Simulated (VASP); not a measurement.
# GdMg (Pm-3m) in VASP: single point with PBEsol

Aim: the single point of GdMg with PBEsol.

Everything below comes from runs of VASP 6.6.1. Logs are shortened: lines on timing, memory, paths and dates and some standing lists are left out, and cuts for length are marked.

### Step 1. The cell of the first run

It takes space group Pm-3m (No. 221, cubic). The conventional cell has a = 3.824 Å, b = 3.824 Å, c = 3.824 Å, α = 90.00°, β = 90.00°, γ = 90.00°. Gd (site symmetry m-3m) has 8 Mg at 3.31 Å and 6 Gd at 3.82 Å within 4.4 Å. Within 4.4 Å of Mg (site symmetry m-3m) lie 8 Gd at 3.31 Å and 6 Mg at 3.82 Å.

### Step 2. Single point, PBEsol, collinear spin, ferromagnetic start

Contents of INCAR:

```
SYSTEM = GdMg
PREC     = Accurate       ! precision mode
ENCUT    = 520            ! plane-wave cutoff, eV
EDIFF    = 1E-6           ! SCF threshold, eV
ISMEAR   = -1             ! smearing method
SIGMA    = 0.05           ! smearing width, eV
LREAL    = .FALSE.        ! projectors in reciprocal space
LASPH    = .TRUE.         ! aspherical terms in the spheres
NELM     = 150            ! most SCF steps
ALGO     = Normal         ! electronic algorithm
ISIF     = 2              ! what is computed and relaxed
LWAVE    = .FALSE.        ! write WAVECAR
LCHARG   = .FALSE.        ! write CHGCAR
ISPIN    = 2              ! spin polarisation
MAGMOM   = 7.2 0          ! initial moments
LORBIT   = 11             ! projections on sites
LMAXMIX  = 6              ! l up to which the mixer works
GGA      = PS             ! functional
NBANDS   = 21             ! bands
```

Contents of KPOINTS:

```
Automatic mesh
0
G
  10 10 10
  0 0 0
```

Contents of POSCAR:

```
GdMg
1.0
    3.8240000000      0.0000000000      0.0000000000
    0.0000000000      3.8240000000      0.0000000000
    0.0000000000      0.0000000000      3.8240000000
Gd Mg
1 1
Direct
    0.0000000000      0.0000000000      0.0000000000
    0.5000000000      0.5000000000      0.5000000000
```

Potentials or basis: VASP PAW PBE potentials, release 64 (Gd, Mg).

On the command line:

```
$ cat potpaw_PBE.64/Gd/POTCAR potpaw_PBE.64/Mg/POTCAR > POTCAR
$ mpirun -np 1 vasp_std > vasp.out
```

OUTCAR:

```text
SYSTEM = GdMg
   PREC = Accurate
   ENCUT = 520
   EDIFF = 1E-6
   ISMEAR = -1
   LREAL = .FALSE.
   LASPH = .TRUE.
   NELM = 150
   ISIF = 2
   ISPIN = 2
   LORBIT = 11
   GGA = PS

 ion  position               nearest neighbor table
   1  0.000  0.000  0.000-   2 3.31   2 3.31   2 3.31   2 3.31   2 3.31   2 3.31   2 3.31   2 3.31

   2  0.500  0.500  0.500-   1 3.31   1 3.31   1 3.31   1 3.31   1 3.31   1 3.31   1 3.31   1 3.31

  LATTYP: Found a simple cubic cell.
 ALAT       =     3.8240000000

  Lattice vectors:

 A1 = (   3.8240000000,   0.0000000000,   0.0000000000)
 A2 = (   0.0000000000,   3.8240000000,   0.0000000000)
 A3 = (   0.0000000000,   0.0000000000,   3.8240000000)

Analysis of symmetry for initial positions (statically):
=====================================================================
 Subroutine PRICEL returns:
 Original cell was already a primitive cell.

 Routine SETGRP: Setting up the symmetry group for a
 simple cubic supercell.

 Subroutine GETGRP returns: Found 48 space group operations
 (whereof 48 operations were pure point group operations)
 out of a pool of 48 trial point group operations.

The static configuration has the point symmetry O_h .

Analysis of symmetry for dynamics (positions and initial velocities):
=====================================================================
 Subroutine PRICEL returns:
 Original cell was already a primitive cell.

 Routine SETGRP: Setting up the symmetry group for a
 simple cubic supercell.

 Subroutine GETGRP returns: Found 48 space group operations
 (whereof 48 operations were pure point group operations)
 out of a pool of 48 trial point group operations.

The dynamic configuration has the point symmetry O_h .

Analysis of structural, dynamic, and magnetic symmetry:
=====================================================================
 Subroutine PRICEL returns:
 Original cell was already a primitive cell.

 Routine SETGRP: Setting up the symmetry group for a
 simple cubic supercell.

 Subroutine GETGRP returns: Found 48 space group operations
 (whereof 48 operations were pure point group operations)
 out of a pool of 48 trial point group operations.

The overall configuration has the point symmetry O_h .

 Subroutine INISYM returns: Found 48 space group operations
 (whereof 48 operations are pure point group operations),
 and found     1 'primitive' translations

----------------------------------------------------------------------------------------

                                     Primitive cell

  volume of cell :      55.9183

  direct lattice vectors                    reciprocal lattice vectors
     3.824000000  0.000000000  0.000000000     0.261506276  0.000000000  0.000000000
     0.000000000  3.824000000  0.000000000     0.000000000  0.261506276  0.000000000
     0.000000000  0.000000000  3.824000000     0.000000000  0.000000000  0.261506276

  length of vectors
     3.824000000  3.824000000  3.824000000     0.261506276  0.261506276  0.261506276

  position of ions in fractional coordinates (direct lattice)
     0.000000000  0.000000000  0.000000000
     0.500000000  0.500000000  0.500000000

  ion indices of the primitive-cell ions
   primitive index   ion index
                 1           1
                 2           2

----------------------------------------------------------------------------------------

 KPOINTS: Automatic mesh

Automatic generation of k-mesh.
 Grid dimensions read from file:
 generate k-points for:   10   10   10

 Generating k-lattice:

  Cartesian coordinates                     Fractional coordinates (reciprocal lattice)
     0.026150628  0.000000000  0.000000000     0.100000000  0.000000000  0.000000000
     0.000000000  0.026150628  0.000000000     0.000000000  0.100000000  0.000000000
     0.000000000  0.000000000  0.026150628     0.000000000  0.000000000  0.100000000

  Length of vectors
     0.026150628  0.026150628  0.026150628

  Shift w.r.t. Gamma in fractional coordinates (k-lattice)
     0.000000000  0.000000000  0.000000000

 Subroutine IBZKPT returns following result:
 ===========================================

 Found     56 irreducible k-points:

 Following reciprocal coordinates:
            Coordinates               Weight
  0.000000  0.000000  0.000000      1.000000
  0.100000  0.000000  0.000000      6.000000
  0.200000  0.000000  0.000000      6.000000
  0.300000  0.000000  0.000000      6.000000
  0.400000  0.000000  0.000000      6.000000
  0.500000  0.000000  0.000000      3.000000
[... 16 lines left out ...]
  0.200000  0.100000  0.100000     24.000000
  0.300000  0.100000  0.100000     24.000000
 [... further k-points ...]
   k-points           NKPTS =     56   k-points in BZ     NKDIM =     56   number of bands    NBANDS=     21
   number of dos      NEDOS =    301   number of ions     NIONS =      2
   total plane-waves  NPLWV =  21952
   dimension x,y,z NGX =    28 NGY =   28 NGZ =   28
   dimension x,y,z NGXF=    56 NGYF=   56 NGZF=   56
   ions per type =               1   1
   NGX,Y,Z   is equivalent  to a cutoff of  12.17, 12.17, 12.17 a.u.
   NGXF,Y,Z  is equivalent  to a cutoff of  24.35, 24.35, 24.35 a.u.
 SYSTEM =  GdMg
   PREC   = accura    normal or accurate (medium, high low for compatibility)
   ISTART =      0    job   : 0-new  1-cont  2-samecut
   ICHARG =      2    charge: 1-file 2-atom 10-const
   ISPIN  =      2    spin polarized calculation?
   LNONCOLLINEAR =      F non collinear calculations
   LSORBIT =      F    spin-orbit coupling
   LASPH  =      T    aspherical Exc in radial PAW
   ENCUT  =  520.0 eV  38.22 Ry    6.18 a.u.   7.11  7.11  7.11*2*pi/ulx,y,z
   NELM   =    150;   NELMIN=  2; NELMDL= -5     # of ELM steps
   EDIFF  = 0.1E-05   stopping-criterion for ELM
   LREAL  =      F    real-space projection
   EDIFFG = 0.1E-04   stopping-criterion for IOM
   NSW    =      0    number of steps for IOM
   IBRION =     -1    ionic relax: 0-MD 1-quasi-New 2-CG
   NFREE  =      0    steps in history (QN), initial steepest desc. (CG)
   ISIF   =      2    stress and relaxation
   ISYM   =      2    0-nonsym 1-usesym 2-fastsym
   POTIM  = 0.5000    time-step for ionic-motion
   TEBEG  =    0.0;   TEEND  =   0.0 temperature during run
   PSTRESS=    0.0 pullay stress
   NELECT =      20.0000    total number of electrons
   NUPDOWN=      -1.0000    fix difference up-down
   EMIN   =  10.00;   EMAX   =-10.00  energy-range for DOS
   EFERMI =   0.00;   METHOD = LEGACY
   ISMEAR =    -1;   SIGMA  =   0.05  broadening in eV -4-tet -1-fermi 0-gaus
   EFERMI_NEDOS =   21; number of points for ismear=-14 and -15
   IALGO  =     38    algorithm
   IMIX   =      4    mixing-type and parameters
     AMIX     =   0.40;   BMIX     =  1.00
     AMIX_MAG =   1.60;   BMIX_MAG =  1.00
  volume/ion in A,a.u.               =      27.96       188.68
  Fermi-wavevector in a.u.,A,eV,Ry     =   1.162074  2.196001 18.373510  1.350415
  Thomas-Fermi vector in A             =   2.298639
   LORBIT       =     11    0 simple, 1 ext, 2 COOP (PROOUT), +10 PAW based schemes
   GGA     = PS    functional components
   LHFCALC =     F    Hartree Fock is set to
   AEXX    =    0.0000 exact exchange contribution
   IVDW    =     0    specifies the selected vdW correction
   LEPSILON=     F    determine dielectric tensor
   LRPA    =     F    only Hartree local field effects (RPA)
 spin polarized calculation
  energy-cutoff  :      520.00
  volume of cell :       55.92
 maximum number of plane-waves:      1520
   NGX = 15   NGY = 15   NGZ = 15

 number of electron      20.0000008 magnetization       7.6021469

 Free energy of the ion-electron system (eV)
  ---------------------------------------------------
  ext. energy  EPLUGINS =         0.00000000
  ---------------------------------------------------
  free energy    TOTEN  =       -13.94266022 eV

  energy without entropy =      -13.92206416  energy(sigma->0) =      -13.93236219

 E-fermi :   2.6113     XC(G=0):  -9.4744

 val. band max:        2.6002075077   @ k =   0.4000   0.1000   0.0000
 cond. band min:       2.6144492568   @ k =   0.2000   0.0000   0.0000
 fundamental gap:      0.0142417492
 Fermi energy:         2.6112886178

 spin component 1

 k-point     1 :       0.0000    0.0000    0.0000
  band No.  band energies     occupation
      1     -42.6903      1.00000
      2     -19.9802      1.00000
      3     -19.9802      1.00000
      4     -19.9802      1.00000
      5      -3.1942      1.00000
      6      -2.1856      1.00000
[... 13 lines left out ...]
     20       7.2905      0.00000
     21      11.3400      0.00000
[... 529 lines left out ...]
 k-point    24 :       0.3000    0.1000    0.1000
  band No.  band energies     occupation
      1     -42.6821      1.00000
      2     -20.1238      1.00000
      3     -19.9877      1.00000
      4     -19.9860      1.00000
      5      -2.2191      1.00000
      6      -2.1895      1.00000
[... 13 lines left out ...]
     20       9.3198      0.00000
     21       9.9880      0.00000

 [... further k-points ...]

 spin component 2

 k-point     1 :       0.0000    0.0000    0.0000
  band No.  band energies     occupation
      1     -39.4923      1.00000
      2     -17.6260      1.00000
      3     -17.6260      1.00000
      4     -17.6260      1.00000
      5      -2.7294      1.00000
      6       2.8266      0.01331
[... 13 lines left out ...]
     20       7.7848      0.00000
     21      12.0811      0.00000
[... 529 lines left out ...]
 k-point    24 :       0.3000    0.1000    0.1000
  band No.  band energies     occupation
      1     -39.4818      1.00000
      2     -17.8056      1.00000
      3     -17.6347      1.00000
      4     -17.6320      1.00000
      5      -1.3521      1.00000
      6       2.1002      0.99996
[... 13 lines left out ...]
     20      10.0784      0.00000
     21      10.4649      0.00000

 [... further k-points ...]

------------------------ aborting loop because EDIFF is reached ----------------------------------------

  FORCE on cell =-STRESS in cart. coord.  units (eV):
  Direction    XX          YY          ZZ          XY          YZ          ZX
  --------------------------------------------------------------------------------------
  -------------------------------------------------------------------------------------
  Total        0.2742063      0.2742063      0.2742063      0.0000000      0.0000000      0.0000000
  in kB        7.8565949      7.8565949      7.8565949      0.0000000      0.0000000      0.0000000
  external PRESSURE =       7.8565949 kB  Pullay stress =       0.0000000 kB

 VOLUME and BASIS-vectors are now :
 -----------------------------------------------------------------------------
  energy-cutoff  :      520.00
  volume of cell :       55.92
      direct lattice vectors                 reciprocal lattice vectors
     3.824000000  0.000000000  0.000000000     0.261506276  0.000000000  0.000000000
     0.000000000  3.824000000  0.000000000     0.000000000  0.261506276  0.000000000
     0.000000000  0.000000000  3.824000000     0.000000000  0.000000000  0.261506276

 POSITION                                       TOTAL-FORCE (eV/Angst)
 -----------------------------------------------------------------------------------
      0.00000      0.00000      0.00000         0.000000      0.000000      0.000000
      1.91200      1.91200      1.91200         0.000000      0.000000      0.000000
 -----------------------------------------------------------------------------------
    total drift:                               -0.000000      0.000000     -0.000000

  FREE ENERGIE OF THE ION-ELECTRON SYSTEM (eV)
  ---------------------------------------------------
  free  energy   TOTEN  =       -13.9426602244 eV

  energy  without entropy=      -13.9220641587  energy(sigma->0) =      -13.93236219

 total charge

# of ion       s       p       d       f       tot
--------------------------------------------------
    1        2.051   5.561   0.546   7.012  15.171
    2        0.233   0.132   0.010   0.000   0.375
--------------------------------------------------
tot          2.285   5.693   0.556   7.012  15.546

 magnetization (x)

# of ion       s       p       d       f       tot
--------------------------------------------------
    1        0.003  -0.057   0.207   6.787   6.939
    2       -0.011   0.011   0.003   0.000   0.003
--------------------------------------------------
tot         -0.008  -0.046   0.210   6.787   6.942
```

Run time: 3.2 min. Hardware: 1 thread of AMD EPYC 7R13 (Zen 3), shared host; peak memory 0.24 GiB.

What came out:

| Property | Result |
| --- | --- |
| Free energy | -13.9427 eV |
| Pressure | 0.8 GPa |
| Net moment | 7.60 μB per cell |
| Site moments | Gd +6.94; Mg +0.00 μB |
| Valence electrons inside the program's atomic spheres | Gd 15.17; Mg 0.38 |

Levels at points of the mesh, in eV from the Fermi level:
Spin up:
```
           k point  band 11  band 12  band 13  band 14  band 15  band 16  band 17  band 18
(0.00, 0.00, 0.00)    -4.79    -4.78    -0.73    -0.73     3.37     3.37     3.37     4.68
(0.50, 0.00, 0.00)    -4.76    -3.26    -2.73     0.02     1.23     1.23     3.68     4.72
(0.50, 0.50, 0.00)    -4.75    -2.84    -0.87     0.03     0.03     1.82     1.82     4.74
(0.50, 0.50, 0.50)    -4.75    -1.57    -1.57    -1.57     1.84     3.48     3.48     3.48
```
Spin down:
```csv
k point,band 4,band 5,band 6,band 7,band 8,band 9
"(0.00, 0.00, 0.00)",-20.24,-5.34,0.22,0.22,0.42,0.42
"(0.50, 0.00, 0.00)",-20.21,-2.62,-2.35,0.31,0.42,0.44
"(0.50, 0.50, 0.00)",-20.19,-2.45,0.05,0.08,0.08,0.42
"(0.50, 0.50, 0.50)",-20.44,-1.05,-1.05,-1.05,0.07,0.46
```

Caveat: the PAW data sets were made with another functional, which shifts forces and pressure a little; spin-orbit coupling is left out, which moves the levels of the heavy elements; semilocal functionals describe open f shells poorly, which spoils levels, moments and volumes. The state reached can hang on the start; a lower one may exist.
